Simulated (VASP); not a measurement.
# Cs2LiScF6 (Fm-3m) in VASP: further runs, part 2 of 2

VASP 6.6.1.

**3. Single point, PBE-based screened hybrid with 50 % exact exchange**

POSCAR reads:

```
Cs2LiScF6
1.0
    0.0000000000      4.3957373378      4.3957373378
    4.3957373378      0.0000000000      4.3957373378
    4.3957373378      4.3957373378      0.0000000000
Cs Li Sc F
2 1 1 6
Direct
    0.7500000000      0.7500000000      0.7500000000
    0.2500000000      0.2500000000      0.2500000000
    0.5000000000      0.5000000000      0.5000000000
    0.0000000000      0.0000000000      0.0000000000
    0.7653322400      0.2346677600      0.2346677600
    0.2346677600      0.2346677600      0.7653322400
    0.2346677600      0.7653322400      0.7653322400
    0.2346677600      0.7653322400      0.2346677600
    0.7653322400      0.2346677600      0.7653322400
    0.7653322400      0.7653322400      0.2346677600
```

INCAR.step1 reads:

```
  PREC = Accurate
  ENCUT = 520
  EDIFF = 1E-5
  ISMEAR = 0
  SIGMA = 0.01
  LREAL = False
  LASPH = True
  NELM = 80
  ALGO = Normal
  ISIF = 2
  LWAVE = True
  LCHARG = False
  NBANDS = 48
  GGA = PE
  LUSENCCL = False
```

INCAR.step2 reads:

```
  PREC = Accurate
  ENCUT = 520
  EDIFF = 1E-6
  ISMEAR = 0
  SIGMA = 0.01
  LREAL = False
  LASPH = True
  NELM = 80
  ALGO = Normal
  ISIF = 2
  LWAVE = False
  LCHARG = False
  GGA = PE
  LHFCALC = True
  AEXX = 0.5
  HFSCREEN = 0.2078
  PRECFOCK = Fast
  NBANDS = 48
  ISTART = 1
  LUSENCCL = False
```

KPOINTS reads:

```
regular mesh
0
Gamma
  2 2 2
```

Potentials or basis: VASP PAW PBE potentials, release 64 (Cs_sv, Li_sv, Sc_sv, F).

On the command line:

```
cat potpaw_PBE.64/Cs_sv/POTCAR potpaw_PBE.64/Li_sv/POTCAR potpaw_PBE.64/Sc_sv/POTCAR potpaw_PBE.64/F/POTCAR > POTCAR
cp INCAR.step1 INCAR
mpirun -np 1 vasp_std > vasp.out
cp INCAR.step2 INCAR
mpirun -np 1 vasp_std > vasp.out
```

OUTCAR:

```text
PREC = Accurate
   ENCUT = 520
   EDIFF = 1E-6
   ISMEAR = 0
   LREAL = False
   LASPH = True
   NELM = 80
   ISIF = 2
   GGA = PE
   LHFCALC = True
   AEXX = 0.5
   HFSCREEN = 0.2078
   PRECFOCK = Fast
   ISTART = 1

 ion  position               nearest neighbor table
   1  0.750  0.750  0.750-
   2  0.250  0.250  0.250-
   3  0.500  0.500  0.500-
   4  0.000  0.000  0.000-   5 2.06   6 2.06   7 2.06   8 2.06   9 2.06  10 2.06
   5  0.765  0.235  0.235-   4 2.06
   6  0.235  0.235  0.765-   4 2.06
   7  0.235  0.765  0.765-   4 2.06
   8  0.235  0.765  0.235-   4 2.06
   9  0.765  0.235  0.765-   4 2.06
  10  0.765  0.765  0.235-   4 2.06

  LATTYP: Found a face centered cubic cell.
 ALAT       =     8.7914746756

  Lattice vectors:

 A1 = (   0.0000000000,   4.3957373378,   4.3957373378)
 A2 = (   4.3957373378,   0.0000000000,   4.3957373378)
 A3 = (   4.3957373378,   4.3957373378,   0.0000000000)

Analysis of symmetry for initial positions (statically):
=====================================================================
 Subroutine PRICEL returns:
 Original cell was already a primitive cell.

 Routine SETGRP: Setting up the symmetry group for a
 face centered cubic supercell.

 Subroutine GETGRP returns: Found 48 space group operations
 (whereof 48 operations were pure point group operations)
 out of a pool of 48 trial point group operations.

The static configuration has the point symmetry O_h .

Analysis of symmetry for dynamics (positions and initial velocities):
=====================================================================
 Subroutine PRICEL returns:
 Original cell was already a primitive cell.

 Routine SETGRP: Setting up the symmetry group for a
 face centered cubic supercell.

 Subroutine GETGRP returns: Found 48 space group operations
 (whereof 48 operations were pure point group operations)
 out of a pool of 48 trial point group operations.

The dynamic configuration has the point symmetry O_h .

 Subroutine INISYM returns: Found 48 space group operations
 (whereof 48 operations are pure point group operations),
 and found     1 'primitive' translations

----------------------------------------------------------------------------------------

                                     Primitive cell

  volume of cell :     169.8733

  direct lattice vectors                    reciprocal lattice vectors
     0.000000000  4.395737338  4.395737338    -0.113746560  0.113746560  0.113746560
     4.395737338  0.000000000  4.395737338     0.113746560 -0.113746560  0.113746560
     4.395737338  4.395737338  0.000000000     0.113746560  0.113746560 -0.113746560

  length of vectors
     6.216511360  6.216511360  6.216511360     0.197014821  0.197014821  0.197014821

  position of ions in fractional coordinates (direct lattice)
     0.750000000  0.750000000  0.750000000
[... 55 lines left out ...]
   number of dos      NEDOS =    301   number of ions     NIONS =     10
   total plane-waves  NPLWV = 110592
   dimension x,y,z NGX =    48 NGY =   48 NGZ =   48
   dimension x,y,z NGXF=    96 NGYF=   96 NGZF=   96
   ions per type =               2   1   1   6
   NGX,Y,Z   is equivalent  to a cutoff of  12.84, 12.84, 12.84 a.u.
   NGXF,Y,Z  is equivalent  to a cutoff of  25.67, 25.67, 25.67 a.u.
 SYSTEM =  unknown system
   PREC   = accura    normal or accurate (medium, high low for compatibility)
   ISTART =      1    job   : 0-new  1-cont  2-samecut
   ICHARG =      0    charge: 1-file 2-atom 10-const
   ISPIN  =      1    spin polarized calculation?
   LNONCOLLINEAR =      F non collinear calculations
   LSORBIT =      F    spin-orbit coupling
   LASPH  =      T    aspherical Exc in radial PAW
   ENCUT  =  520.0 eV  38.22 Ry    6.18 a.u.  11.56 11.56 11.56*2*pi/ulx,y,z
   NELM   =     80;   NELMIN=  2; NELMDL=  0     # of ELM steps
   EDIFF  = 0.1E-05   stopping-criterion for ELM
   LREAL  =      F    real-space projection
   EDIFFG = 0.1E-04   stopping-criterion for IOM
   NSW    =      0    number of steps for IOM
   IBRION =     -1    ionic relax: 0-MD 1-quasi-New 2-CG
   NFREE  =      0    steps in history (QN), initial steepest desc. (CG)
   ISIF   =      2    stress and relaxation
   ISYM   =      3    0-nonsym 1-usesym 2-fastsym
   POTIM  = 0.5000    time-step for ionic-motion
   TEBEG  =    0.0;   TEEND  =   0.0 temperature during run
   PSTRESS=    0.0 pullay stress
   NELECT =      74.0000    total number of electrons
   NUPDOWN=      -1.0000    fix difference up-down
   EMIN   =  10.00;   EMAX   =-10.00  energy-range for DOS
   EFERMI =   0.00;   METHOD = LEGACY
   ISMEAR =     0;   SIGMA  =   0.01  broadening in eV -4-tet -1-fermi 0-gaus
   EFERMI_NEDOS =   21; number of points for ismear=-14 and -15
   IALGO  =     38    algorithm
   IMIX   =      1    mixing-type and parameters
     AMIX     =   0.40;   BMIX     =  1.00
     AMIX_MAG =   1.60;   BMIX_MAG =  1.00
  volume/ion in A,a.u.               =      16.99       114.64
  Fermi-wavevector in a.u.,A,eV,Ry     =   1.241015  2.345178 20.954578  1.540118
  Thomas-Fermi vector in A             =   2.375431
   LORBIT       =      0    0 simple, 1 ext, 2 COOP (PROOUT), +10 PAW based schemes
   GGA     = PE    functional components
   LHFCALC =     T    Hartree Fock is set to
   PRECFOCK=fast      Normal, Fast or Accurate (Low or Medium for compatibility)
   ENCUT4O =  -1.0   cutoff for four orbital integrals eV
   NKREDX  =     1    reduce k-point grid by
   NKREDY  =     1    reduce k-point grid by
   NKREDZ  =     1    reduce k-point grid by
   AEXX    =    0.5000 exact exchange contribution
   HFSCREEN=    0.2078 screening length (either q_TF or 0.3 A-1)
   HFSCREENC=   0.2078 screening length for correlation (either q_TF or 0.3 A-1)
   ENCUTFOCK=  -1.0 apply spherical cutoff to Coloumb kernel
   IVDW    =     0    specifies the selected vdW correction
   LEPSILON=     F    determine dielectric tensor
   LRPA    =     F    only Hartree local field effects (RPA)
 non-spin polarized calculation
 Gauss-broadening in eV      SIGMA  =   0.01
  energy-cutoff  :      520.00
  volume of cell :      169.87
 maximum number of plane-waves:      4621
 NGX is ok and might be reduce to    48
  NGX = 28; NGY = 28; NGZ = 28

 number of electron      74.0000012 magnetization

 Free energy of the ion-electron system (eV)
  ---------------------------------------------------
  ext. energy  EPLUGINS =         0.00000000
  ---------------------------------------------------
  free energy    TOTEN  =       -77.24210384 eV

  energy without entropy =      -77.24210384  energy(sigma->0) =      -77.24210384

 E-fermi :  -4.9519     XC(G=0):  -5.9528

 val. band max:       -5.0602228310   @ k =   0.0000   0.0000   0.0000
 cond. band min:       6.4850585360   @ k =   0.0000   0.0000   0.0000
 fundamental gap:     11.5452813669
 Fermi energy:        -4.9518635770

 k-point     1 :       0.0000    0.0000    0.0000
  band No.  band energies     occupation
      1     -57.0961      2.00000
      2     -51.7061      2.00000
      3     -32.8252      2.00000
      4     -32.8252      2.00000
      5     -32.8251      2.00000
      6     -27.8579      2.00000
[... 142 lines left out ...]
     47      10.4263      0.00000
     48      10.4264      0.00000

------------------------ aborting loop because EDIFF is reached ----------------------------------------

  FORCE on cell =-STRESS in cart. coord.  units (eV):
  Direction    XX          YY          ZZ          XY          YZ          ZX
  --------------------------------------------------------------------------------------
  -------------------------------------------------------------------------------------
  Total       -2.9549134     -2.9549134     -2.9549134      0.0000000      0.0000000      0.0000000
  in kB      -27.8695621    -27.8695621    -27.8695621      0.0000000      0.0000000      0.0000000
  external PRESSURE =     -27.8695621 kB  Pullay stress =       0.0000000 kB

 VOLUME and BASIS-vectors are now :
 -----------------------------------------------------------------------------
  energy-cutoff  :      520.00
  volume of cell :      169.87
      direct lattice vectors                 reciprocal lattice vectors
     0.000000000  4.395737338  4.395737338    -0.113746560  0.113746560  0.113746560
     4.395737338  0.000000000  4.395737338     0.113746560 -0.113746560  0.113746560
     4.395737338  4.395737338  0.000000000     0.113746560  0.113746560 -0.113746560

 POSITION                                       TOTAL-FORCE (eV/Angst)
 -----------------------------------------------------------------------------------
      6.59361      6.59361      6.59361        -0.000000     -0.000000      0.000000
      2.19787      2.19787      2.19787         0.000000     -0.000000      0.000000
      4.39574      4.39574      4.39574        -0.000000     -0.000000      0.000000
      0.00000      0.00000      0.00000        -0.000000     -0.000000      0.000000
      2.06308      4.39574      4.39574        -0.323838     -0.000000      0.000000
      4.39574      4.39574      2.06308        -0.000000     -0.000000     -0.323838
      6.72840      4.39574      4.39574         0.323838     -0.000000      0.000000
      4.39574      2.06308      4.39574        -0.000000     -0.323838      0.000000
      4.39574      6.72840      4.39574        -0.000000      0.323838      0.000000
      4.39574      4.39574      6.72840        -0.000000     -0.000000      0.323838
 -----------------------------------------------------------------------------------
    total drift:                               -0.000005     -0.000013      0.000008

  FREE ENERGIE OF THE ION-ELECTRON SYSTEM (eV)
  ---------------------------------------------------
  free  energy   TOTEN  =       -77.2421038371 eV

  energy  without entropy=      -77.2421038371  energy(sigma->0) =      -77.24210384
```

Wall time 96 s (1 × NVIDIA H100 80GB with 1 thread of AMD EPYC 7R13 (Zen 3), shared host); peak memory 1.4 GiB.

Results:

```yaml
Free_energy: -77.2421 eV
Largest_force: 0.324 eV/Å
Band_gap_on_the_k_mesh: 11.55 eV
```

Forces on the atoms (eV/Å):
```
Cs   0.000  0.000  0.000
Cs   0.000  0.000  0.000
Li   0.000  0.000  0.000
Sc   0.000  0.000  0.000
F   -0.324  0.000  0.000
F    0.000  0.000 -0.324
F    0.324  0.000  0.000
F    0.000 -0.324  0.000
F    0.000  0.324  0.000
F    0.000  0.000  0.324
```

Caveat: the k points lie up to 0.62 Å⁻¹ apart; the cutoff is under 1.25 times the usual one of these potentials, so pressure, stress and relaxed cells hold a basis-set (Pulay) error; the PAW data sets were made with another functional, which shifts forces and pressure a little; spin-orbit coupling is left out, which moves the levels of the heavy elements. A k mesh can miss the band edges.

**4. Single point, PBE-based screened hybrid with 75 % exact exchange**

POSCAR is that of step 3.

INCAR.step1 reads:

```
SYSTEM = Cs2LiScF6
PREC     = Accurate       ! precision mode
ENCUT    = 520            ! plane-wave cutoff, eV
EDIFF    = 1E-5           ! SCF threshold, eV
ISMEAR   = 0              ! smearing method
SIGMA    = 0.01           ! smearing width, eV
LREAL    = .False.        ! projectors in reciprocal space
LASPH    = .True.         ! aspherical terms in the spheres
NELM     = 60             ! most SCF steps
ALGO     = Normal         ! electronic algorithm
ISIF     = 2              ! what is computed and relaxed
LWAVE    = .True.         ! write WAVECAR
LCHARG   = .False.        ! write CHGCAR
NBANDS   = 48             ! bands
GGA      = PE             ! functional
LUSENCCL = .False.
```

INCAR.step2 reads:

```
SYSTEM = Cs2LiScF6
PREC     = Accurate       ! precision mode
ENCUT    = 520            ! plane-wave cutoff, eV
EDIFF    = 1E-6           ! SCF threshold, eV
ISMEAR   = 0              ! smearing method
SIGMA    = 0.01           ! smearing width, eV
LREAL    = .False.        ! projectors in reciprocal space
LASPH    = .True.         ! aspherical terms in the spheres
NELM     = 60             ! most SCF steps
ALGO     = Normal         ! electronic algorithm
ISIF     = 2              ! what is computed and relaxed
LWAVE    = .False.        ! write WAVECAR
LCHARG   = .False.        ! write CHGCAR
GGA      = PE             ! functional
LHFCALC  = .True.         ! exact exchange
AEXX     = 0.75           ! exact-exchange fraction
HFSCREEN = 0.2078         ! screening, 1/A
PRECFOCK = Fast         
NBANDS   = 48             ! bands
ISTART   = 1            
LUSENCCL = .False.
```

KPOINTS reads:

```
regular mesh
0
Gamma
  2 2 2
  0 0 0
```

On the command line:

```
cat potpaw_PBE.64/Cs_sv/POTCAR potpaw_PBE.64/Li_sv/POTCAR potpaw_PBE.64/Sc_sv/POTCAR potpaw_PBE.64/F/POTCAR > POTCAR
cp INCAR.step1 INCAR
mpirun -np 1 vasp_std > vasp.out
cp INCAR.step2 INCAR
mpirun -np 1 vasp_std > vasp.out
```

It took 88 s on 1 × NVIDIA H100 80GB with 1 thread of AMD EPYC 7R13 (Zen 3), shared host; peak memory 1.4 GiB.

Results (log left out):

```
Free energy            : -89.9400 eV
Largest force          : 0.455 eV/Å
Band gap on the k mesh : 13.74 eV
```

Forces on the atoms (eV/Å):
```
Cs   0.000  0.000  0.000
Cs   0.000  0.000  0.000
Li   0.000  0.000  0.000
Sc   0.000  0.000  0.000
F   -0.455  0.000  0.000
F    0.000  0.000 -0.455
F    0.455  0.000  0.000
F    0.000 -0.455  0.000
F    0.000  0.455  0.000
F    0.000  0.000  0.455
```

Levels at points of the mesh, in eV from the valence-band top:
| k point | band 35 | band 36 | band 37 | band 38 | band 39 | band 40 |
| --- | --- | --- | --- | --- | --- | --- |
| (0.00, 0.00, 0.00) | 0.00 | 0.00 | 0.00 | 13.74 | 14.13 | 14.13 |
| (0.50, 0.00, 0.00) | -0.18 | -0.06 | -0.06 | 14.18 | 14.18 | 14.29 |
| (0.50, 0.50, 0.00) | -0.35 | -0.14 | -0.14 | 14.27 | 14.34 | 14.34 |

Caveat: the k points lie up to 0.62 Å⁻¹ apart; the cutoff is under 1.25 times the usual one of these potentials, so pressure, stress and relaxed cells hold a basis-set (Pulay) error; the PAW data sets were made with another functional, which shifts forces and pressure a little; spin-orbit coupling is left out, which moves the levels of the heavy elements.

**5. Summary**

```csv
level,share of exact exchange,gap on the mesh (eV),largest force (eV/Å)
PBE-based screened hybrid with 35 % exact exchange,0.35,10.02,0.23
PBE-based screened hybrid with 50 % exact exchange,0.5,11.55,0.32
PBE-based screened hybrid with 75 % exact exchange,0.75,13.74,0.46
```

Alike in all rows: task single point; potentials or basis VASP PAW PBE potentials, release 64 (Cs_sv, Li_sv, Sc_sv, F); no spin polarisation; cell as given; k mesh 2 × 2 × 2; cutoff (eV) 520; smearing gaussian 0.01 eV.

Caveats: all runs use coarse meshes; the cutoff is under 1.25 times the usual one of these potentials, so pressure, stress and relaxed cells hold a basis-set (Pulay) error; the PAW data sets were made with another functional, which shifts forces and pressure a little; spin-orbit coupling is left out, which moves the levels of the heavy elements.

Absolute energies hang on the potentials; compare differences alone.
